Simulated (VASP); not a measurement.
# Li5Mg (P-62m) in VASP: further runs, part 2 of 2

VASP 6.6.1.

### Step 3. Relaxation of cell and atoms, PBEsol, target pressure 40 GPa, at which the enthalpy is minimised

Input file INCAR:

```
SYSTEM = Li5Mg
PREC     = Accurate       ! precision mode
ENCUT    = 600            ! plane-wave cutoff, eV
EDIFF    = 1E-7           ! SCF threshold, eV
ISMEAR   = 1              ! smearing method
SIGMA    = 0.1            ! smearing width, eV
LREAL    = .False.        ! projectors in reciprocal space
LASPH    = .True.         ! aspherical terms in the spheres
NELM     = 60             ! most SCF steps
ALGO     = Normal         ! electronic algorithm
ISIF     = 3              ! what is computed and relaxed
LWAVE    = .False.        ! write WAVECAR
LCHARG   = .False.        ! write CHGCAR
GGA      = PS             ! functional
IBRION   = 2              ! ionic algorithm
NSW      = 80             ! ionic steps
EDIFFG   = -0.05          ! ionic threshold
PSTRESS  = 400.0
```

Input file KPOINTS:

```
regular mesh
0
Gamma
  5 5 5
  0 0 0
```

Input file POSCAR:

```
Li5Mg
1.0
    5.2741260000      0.0000000000      0.0000000000
   -2.6370630000      4.5675270000      0.0000000000
    0.0000000000      0.0000000000      5.0531990000
Li Mg
5 1
Direct
    0.3322510000      0.0000000000      0.0000000000
    0.6666666667      0.3333333333      0.5000000000
    0.6677490000      0.6677490000      0.0000000000
    0.3333333333      0.6666666667      0.5000000000
    0.0000000000      0.3322510000      0.0000000000
    0.0000000000      0.0000000000      0.5000000000
```

Potentials or basis: VASP PAW PBE potentials, release 64 (Li_sv, Mg).

Launch:

```console
$ cat potpaw_PBE.64/Li_sv/POTCAR potpaw_PBE.64/Mg/POTCAR > POTCAR
$ mpirun -np 1 vasp_std > vasp.out
```

Run time: 2.4 min. Hardware: 1 thread of Intel Xeon 8481C, shared host; peak memory 0.27 GiB.

The run converged. Its results:

```yaml
Free_energy: -7.2811 eV
Relaxed_volume: 9.95 Å³/atom
Relaxed_cell: a = 4.172 Å, b = 4.172 Å, c = 3.961 Å, α = 90.00°, β = 90.00°, γ = 120.00°
Space_group_after_relaxing_to_0.1_Å: P-62m (No. 189)
Energy_change_on_relaxing_the_run_minimises_the_enthalpy: +738.5 meV/atom
Ionic_steps: 7
Pressure_after_relaxing: 40.5 GPa
Band_gap_on_the_k_mesh: zero (an odd number of electrons rules out a gap without spin polarisation)
```

Stress tensor (GPa, compression positive):
```
40.63  0.00  0.00
 0.00 40.63  0.00
 0.00  0.00 40.19
```

Step by step:
| step | energy change (eV) | largest force (eV/Å) | pressure (GPa) | volume (Å³) |
| --- | --- | --- | --- | --- |
| 1 | 0.0000 | 0.0196 | -0.29 | 121.73 |
| 2 | 6.8886 | 0.7971 | 61.70 | 52.15 |
| 3 | 4.5113 | 0.6078 | 41.07 | 59.68 |
| 4 | 4.2699 | 0.5865 | 39.04 | 60.64 |
| 5 | 4.2546 | 0.3705 | 39.03 | 60.55 |
| 6 | 4.2733 | 0.0114 | 39.14 | 60.35 |
| 7 | 4.4308 | 0.0011 | 40.48 | 59.71 |

Final structure:
```xyz
6
Lattice="4.1720 0.0000 0.0000 -2.0860 3.6131 0.0000 0.0000 0.0000 3.9612" Properties=species:S:1:pos:R:3 pbc="T T T"
Li    1.4694    0.0000    0.0000
Li    2.0860    1.2044    1.9806
Li    1.3513    2.3406    0.0000
Li    0.0000    2.4087    1.9806
Li   -0.7347    1.2725    3.9612
Mg    4.1720    0.0000    1.9806
```

Levels at points of the mesh, in eV from the Fermi level:
```tsv
k point	band 6	band 7	band 8	band 9	band 10	band 11
(0.00, 0.00, 0.00)	-5.48	-0.99	1.05	1.05	2.99	3.01
```

Caveat: the cutoff is under 1.25 times the usual one of these potentials, so pressure, stress and relaxed cells hold a basis-set (Pulay) error; the cell is relaxed towards a set pressure, so the run minimises the enthalpy, not the energy; the volume moved by over 15 % at a fixed basis, so the end points are rough; the PAW data sets were made with another functional, which shifts forces and pressure a little.
